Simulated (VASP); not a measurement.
# LaS (Fm-3m) in VASP: further runs

LaS is run at these levels: PBEsol; tasks: single point.

Everything below comes from runs of VASP 6.6.1. Logs are shortened: lines on timing, memory, paths and dates and some standing lists are left out, and cuts for length are marked.

## Step 1: The cell of the first run

Symmetry: Fm-3m, No. 225, cubic system. Conventional cell: a = 5.854 Å, b = 5.854 Å, c = 5.854 Å, α = 90.00°, β = 90.00°, γ = 90.00°. Within 3.9 Å of La (site symmetry m-3m) lie 6 S at 2.93 Å. Within 3.9 Å of S (site symmetry m-3m) lie 6 La at 2.93 Å.

## Step 2: Single point, PBEsol

Contents of INCAR:

```
PREC     = Accurate       # precision mode
ENCUT    = 500            # plane-wave cutoff, eV
EDIFF    = 1E-6           # SCF threshold, eV
ISMEAR   = 0              # smearing method
SIGMA    = 0.1            # smearing width, eV
LREAL    = False          # projectors in reciprocal space
LASPH    = True           # aspherical terms in the spheres
NELM     = 200            # most SCF steps
ALGO     = Normal         # electronic algorithm
ISIF     = 2              # what is computed and relaxed
LWAVE    = False          # write WAVECAR
LCHARG   = False          # write CHGCAR
GGA      = PS             # functional
NBANDS   = 16             # bands
GGA_COMPAT= False        
LMAXMIX  = 6              # l up to which the mixer works
```

Contents of KPOINTS:

```
regular mesh
0
Gamma
  6 6 6
```

Contents of POSCAR:

```
LaS
1.0
    0.0000000000      2.9270000000      2.9270000000
    2.9270000000      0.0000000000      2.9270000000
    2.9270000000      2.9270000000      0.0000000000
La S
1 1
Direct
    0.0000000000      0.0000000000      0.0000000000
    0.5000000000      0.5000000000      0.5000000000
```

Potentials or basis: VASP PAW PBE potentials, release 64 (La, S).

The run is started by

```bash
$ cat potpaw_PBE.64/La/POTCAR potpaw_PBE.64/S/POTCAR > POTCAR
$ mpirun -np 1 vasp_std > vasp.out
```

OUTCAR:

```text
PREC = Accurate
   ENCUT = 500
   EDIFF = 1E-6
   ISMEAR = 0
   LREAL = False
   LASPH = True
   NELM = 200
   ISIF = 2
   GGA = PS

 ion  position               nearest neighbor table
   1  0.000  0.000  0.000-   2 2.93   2 2.93   2 2.93   2 2.93   2 2.93   2 2.93
   2  0.500  0.500  0.500-   1 2.93   1 2.93   1 2.93   1 2.93   1 2.93   1 2.93

  LATTYP: Found a face centered cubic cell.
 ALAT       =     5.8540000000

  Lattice vectors:

 A1 = (   0.0000000000,   2.9270000000,   2.9270000000)
 A2 = (   2.9270000000,   0.0000000000,   2.9270000000)
 A3 = (   2.9270000000,   2.9270000000,   0.0000000000)

Analysis of symmetry for initial positions (statically):
=====================================================================
 Subroutine PRICEL returns:
 Original cell was already a primitive cell.

 Routine SETGRP: Setting up the symmetry group for a
 face centered cubic supercell.

 Subroutine GETGRP returns: Found 48 space group operations
 (whereof 48 operations were pure point group operations)
 out of a pool of 48 trial point group operations.

The static configuration has the point symmetry O_h .

Analysis of symmetry for dynamics (positions and initial velocities):
=====================================================================
 Subroutine PRICEL returns:
 Original cell was already a primitive cell.

 Routine SETGRP: Setting up the symmetry group for a
 face centered cubic supercell.

 Subroutine GETGRP returns: Found 48 space group operations
 (whereof 48 operations were pure point group operations)
 out of a pool of 48 trial point group operations.

The dynamic configuration has the point symmetry O_h .

 Subroutine INISYM returns: Found 48 space group operations
 (whereof 48 operations are pure point group operations),
 and found     1 'primitive' translations

----------------------------------------------------------------------------------------

                                     Primitive cell

  volume of cell :      50.1531

  direct lattice vectors                    reciprocal lattice vectors
     0.000000000  2.927000000  2.927000000    -0.170823369  0.170823369  0.170823369
     2.927000000  0.000000000  2.927000000     0.170823369 -0.170823369  0.170823369
     2.927000000  2.927000000  0.000000000     0.170823369  0.170823369 -0.170823369

  length of vectors
     4.139403097  4.139403097  4.139403097     0.295874754  0.295874754  0.295874754

[... 70 lines left out ...]
   NELM   =    200;   NELMIN=  2; NELMDL= -5     # of ELM steps
   EDIFF  = 0.1E-05   stopping-criterion for ELM
   LREAL  =      F    real-space projection
   EDIFFG = 0.1E-04   stopping-criterion for IOM
   NSW    =      0    number of steps for IOM
   IBRION =     -1    ionic relax: 0-MD 1-quasi-New 2-CG
   NFREE  =      0    steps in history (QN), initial steepest desc. (CG)
   ISIF   =      2    stress and relaxation
   ISYM   =      2    0-nonsym 1-usesym 2-fastsym
   POTIM  = 0.5000    time-step for ionic-motion
   TEBEG  =    0.0;   TEEND  =   0.0 temperature during run
   PSTRESS=    0.0 pullay stress
   NELECT =      17.0000    total number of electrons
   NUPDOWN=      -1.0000    fix difference up-down
   EMIN   =  10.00;   EMAX   =-10.00  energy-range for DOS
   EFERMI =   0.00;   METHOD = LEGACY
   ISMEAR =     0;   SIGMA  =   0.10  broadening in eV -4-tet -1-fermi 0-gaus
   EFERMI_NEDOS =   21; number of points for ismear=-14 and -15
   IALGO  =     38    algorithm
   IMIX   =      4    mixing-type and parameters
     AMIX     =   0.40;   BMIX     =  1.00
     AMIX_MAG =   1.60;   BMIX_MAG =  1.00
  volume/ion in A,a.u.               =      25.08       169.23
  Fermi-wavevector in a.u.,A,eV,Ry     =   1.141454  2.157035 17.727265  1.302917
  Thomas-Fermi vector in A             =   2.278154
   LORBIT       =      0    0 simple, 1 ext, 2 COOP (PROOUT), +10 PAW based schemes
   GGA     = PS    functional components
   LHFCALC =     F    Hartree Fock is set to
   AEXX    =    0.0000 exact exchange contribution
   IVDW    =     0    specifies the selected vdW correction
   LEPSILON=     F    determine dielectric tensor
   LRPA    =     F    only Hartree local field effects (RPA)
 non-spin polarized calculation
 Gauss-broadening in eV      SIGMA  =   0.10
  energy-cutoff  :      500.00
  volume of cell :       50.15
 maximum number of plane-waves:      1303
   NGX = 15   NGY = 15   NGZ = 15

 number of electron      16.9999997 magnetization

 Free energy of the ion-electron system (eV)
  ---------------------------------------------------
  ext. energy  EPLUGINS =         0.00000000
  ---------------------------------------------------
  free energy    TOTEN  =       -14.21887192 eV

  energy without entropy =      -14.21297185  energy(sigma->0) =      -14.21592189

 E-fermi :   8.8911     XC(G=0): -10.2413

 val. band max:        8.4366747013   @ k =   0.5000   0.3333   0.1667
 cond. band min:       8.8977012868   @ k =   0.1667   0.0000   0.0000
 fundamental gap:      0.4610265855
 Fermi energy:         8.8910916817

 k-point     1 :       0.0000    0.0000    0.0000
  band No.  band energies     occupation
      1     -24.2480      2.00000
      2      -7.7586      2.00000
      3      -7.7586      2.00000
      4      -7.7586      2.00000
      5      -5.0832      2.00000
      6       5.5494      2.00000
[... 281 lines left out ...]
      3      -8.2141      2.00000
      4      -8.1497      2.00000
      5      -4.5404      2.00000
      6       4.3869      2.00000
[... 8 lines left out ...]
     15      10.8410      0.00000
     16      11.2628      0.00000

------------------------ aborting loop because EDIFF is reached ----------------------------------------

  FORCE on cell =-STRESS in cart. coord.  units (eV):
  Direction    XX          YY          ZZ          XY          YZ          ZX
  --------------------------------------------------------------------------------------
  -------------------------------------------------------------------------------------
  Total       -0.7227966     -0.7227966     -0.7227966      0.0000000     -0.0000000     -0.0000000
  in kB      -23.0902427    -23.0902427    -23.0902427      0.0000000     -0.0000000     -0.0000000
  external PRESSURE =     -23.0902427 kB  Pullay stress =       0.0000000 kB

 VOLUME and BASIS-vectors are now :
 -----------------------------------------------------------------------------
  energy-cutoff  :      500.00
  volume of cell :       50.15
      direct lattice vectors                 reciprocal lattice vectors
     0.000000000  2.927000000  2.927000000    -0.170823369  0.170823369  0.170823369
     2.927000000  0.000000000  2.927000000     0.170823369 -0.170823369  0.170823369
     2.927000000  2.927000000  0.000000000     0.170823369  0.170823369 -0.170823369

 POSITION                                       TOTAL-FORCE (eV/Angst)
 -----------------------------------------------------------------------------------
      0.00000      0.00000      0.00000        -0.000000      0.000000     -0.000000
      2.92700      2.92700      2.92700         0.000000     -0.000000      0.000000
 -----------------------------------------------------------------------------------
    total drift:                               -0.000000      0.000000      0.000000

  FREE ENERGIE OF THE ION-ELECTRON SYSTEM (eV)
  ---------------------------------------------------
  free  energy   TOTEN  =       -14.2188719215 eV

  energy  without entropy=      -14.2129718521  energy(sigma->0) =      -14.21592189
```

OSZICAR:

```text
N       E                     dE             d eps       ncg     rms          rms(c)
DAV:   1     0.136716529044E+03    0.13672E+03   -0.60822E+03   536   0.141E+03
DAV:   2     0.163104397185E+01   -0.13509E+03   -0.11780E+03   592   0.204E+02
DAV:   3    -0.136813642479E+02   -0.15312E+02   -0.14954E+02   744   0.990E+01
DAV:   4    -0.143573070434E+02   -0.67594E+00   -0.66901E+00   872   0.162E+01
DAV:   5    -0.143842605384E+02   -0.26953E-01   -0.26946E-01   736   0.281E+00    0.461E+00
DAV:   6    -0.142355153389E+02    0.14875E+00   -0.39139E-01   768   0.274E+00    0.313E+00
DAV:   7    -0.142174732037E+02    0.18042E-01   -0.86545E-02   896   0.184E+00    0.135E+00
DAV:   8    -0.142179544591E+02   -0.48126E-03   -0.19772E-02   760   0.116E+00    0.234E-01
DAV:   9    -0.142183022770E+02   -0.34782E-03   -0.42318E-03   976   0.575E-01    0.119E-01
DAV:  10    -0.142187274092E+02   -0.42513E-03   -0.12516E-03   736   0.241E-01    0.426E-02
DAV:  11    -0.142188274035E+02   -0.99994E-04   -0.61596E-04   992   0.170E-01    0.394E-02
DAV:  12    -0.142188515679E+02   -0.24164E-04   -0.56574E-05   752   0.591E-02    0.250E-02
DAV:  13    -0.142188694748E+02   -0.17907E-04   -0.57481E-05   768   0.455E-02    0.176E-02
DAV:  14    -0.142188718924E+02   -0.24176E-05   -0.29723E-05   848   0.406E-02    0.546E-03
DAV:  15    -0.142188719215E+02   -0.29155E-07   -0.77494E-07   576   0.721E-03
   1 F= -.14218872E+02 E0= -.14215922E+02  d E =-.590007E-02
```

Run time: 20 s. Hardware: 1 thread of Intel Xeon 8481C, shared host; peak memory 0.18 GiB.

What came out:

* Free energy: -14.2189 eV
* Pressure: -2.3 GPa
* Band gap on the k mesh: zero (an odd number of electrons rules out a gap without spin polarisation)

Caveat: the PAW data sets were made with another functional, which shifts forces and pressure a little; spin-orbit coupling is left out, which moves the levels of the heavy elements; an odd number of electrons without spin polarisation forces a metal; a magnetic or distorted state may lie lower.

## Step 3: Single point, PBEsol

This run uses another cell than the first one, of 24.47 Å³/atom.

Contents of INCAR:

```
PREC = Accurate
ENCUT = 500
EDIFF = 1E-6
ISMEAR = 0
SIGMA = 0.1
LREAL = False
LASPH = True
NELM = 200
ALGO = Normal
ISIF = 2
LWAVE = False
LCHARG = False
GGA = PS
NBANDS = 16
GGA_COMPAT = False
LMAXMIX = 6
```

Contents of KPOINTS:

```
Automatic mesh
0
Gamma
  14 14 14
```

Contents of POSCAR:

```
LaS
1.0
    0.0000000000      2.9030972249      2.9030972249
    2.9030972249      0.0000000000      2.9030972249
    2.9030972249      2.9030972249      0.0000000000
La S
1 1
Direct
    0.0000000000      0.0000000000      0.0000000000
    0.5000000000      0.5000000000      0.5000000000
```

Potentials or basis: VASP PAW PBE potentials, release 64 (La, S).

The run is started by

```bash
$ cat potpaw_PBE.64/La/POTCAR potpaw_PBE.64/S/POTCAR > POTCAR
$ mpirun -np 1 vasp_std > vasp.out
```

Run time: 92 s. Hardware: 1 thread of Intel Xeon (Emerald Rapids), shared host; peak memory 0.24 GiB.

Results (log left out):

```yaml
Free_energy: -14.2010 eV
Pressure: -0.1 GPa
Band_gap_on_the_k_mesh: zero (an odd number of electrons rules out a gap without spin polarisation)
```

Levels at points of the mesh, in eV from the Fermi level:
```tsv
k point	band 6	band 7	band 8	band 9	band 10	band 11
(0.00, 0.00, 0.00)	-3.22	-3.22	-3.22	0.17	0.17	0.17
(0.50, 0.00, 0.00)	-5.81	-4.78	-4.78	1.23	1.68	1.68
(0.50, 0.50, 0.00)	-3.59	-3.25	-3.25	-1.96	1.88	1.90
```

Caveat: the PAW data sets were made with another functional, which shifts forces and pressure a little; spin-orbit coupling is left out, which moves the levels of the heavy elements; an odd number of electrons without spin polarisation forces a metal; a magnetic or distorted state may lie lower.

## Step 4: Single point, PBEsol

This run uses another cell than the first one, of 22.83 Å³/atom.

INCAR is that of step 3.

KPOINTS is that of step 3.

Contents of POSCAR:

```
LaS
1.0
    0.0000000000      2.8368607875      2.8368607875
    2.8368607875      0.0000000000      2.8368607875
    2.8368607875      2.8368607875      0.0000000000
La S
1 1
Direct
    0.0000000000      0.0000000000      0.0000000000
    0.5000000000      0.5000000000      0.5000000000
```

The run is started by

```bash
$ cat potpaw_PBE.64/La/POTCAR potpaw_PBE.64/S/POTCAR > POTCAR
$ mpirun -np 1 vasp_std > vasp.out
```

Wall time 2 min (1 thread of Intel Xeon 8481C, shared host); peak memory 0.24 GiB.

Results (log left out):

```
Free energy            : -14.1334 eV
Pressure               : 7.1 GPa
Band gap on the k mesh : zero (an odd number of electrons rules out a gap without spin polarisation)
```

Levels at points of the mesh, in eV from the Fermi level:
```csv
k point,band 6,band 7,band 8,band 9,band 10,band 11
"(0.00, 0.00, 0.00)",-3.20,-3.20,-3.20,0.16,0.16,0.16
"(0.50, 0.00, 0.00)",-5.96,-4.93,-4.93,1.41,1.92,1.92
"(0.50, 0.50, 0.00)",-3.35,-3.13,-3.13,-2.13,2.17,2.19
```

Caveat: the cell stands under pressure; the PAW data sets were made with another functional, which shifts forces and pressure a little; spin-orbit coupling is left out, which moves the levels of the heavy elements; an odd number of electrons without spin polarisation forces a metal; a magnetic or distorted state may lie lower.

## Step 5: The runs side by side

| cell | k mesh | gap on the mesh (eV) | pressure (GPa) |
| --- | --- | --- | --- |
| a = 4.139 Å, angles 60.0°, 2 atoms | 6 × 6 × 6 | none | -2.3 |
| a = 4.106 Å, angles 60.0°, 2 atoms | 14 × 14 × 14 | none | -0.1 |
| a = 4.012 Å, angles 60.0°, 2 atoms | 14 × 14 × 14 | none | 7.1 |

Alike in all rows: task single point; level PBEsol; potentials or basis VASP PAW PBE potentials, release 64 (La, S); no spin polarisation; cutoff (eV) 500; smearing gaussian 0.1 eV.

Caveats: the PAW data sets were made with another functional, which shifts forces and pressure a little; spin-orbit coupling is left out, which moves the levels of the heavy elements; an odd number of electrons without spin polarisation forces a metal; a magnetic or distorted state may lie lower; the cell stands under pressure (at least some runs).

Total energies depend on the potentials used, so only differences within one code and one set of settings carry meaning.

The gap in the log of VASP goes by the Fermi energy; the results here count the filled bands.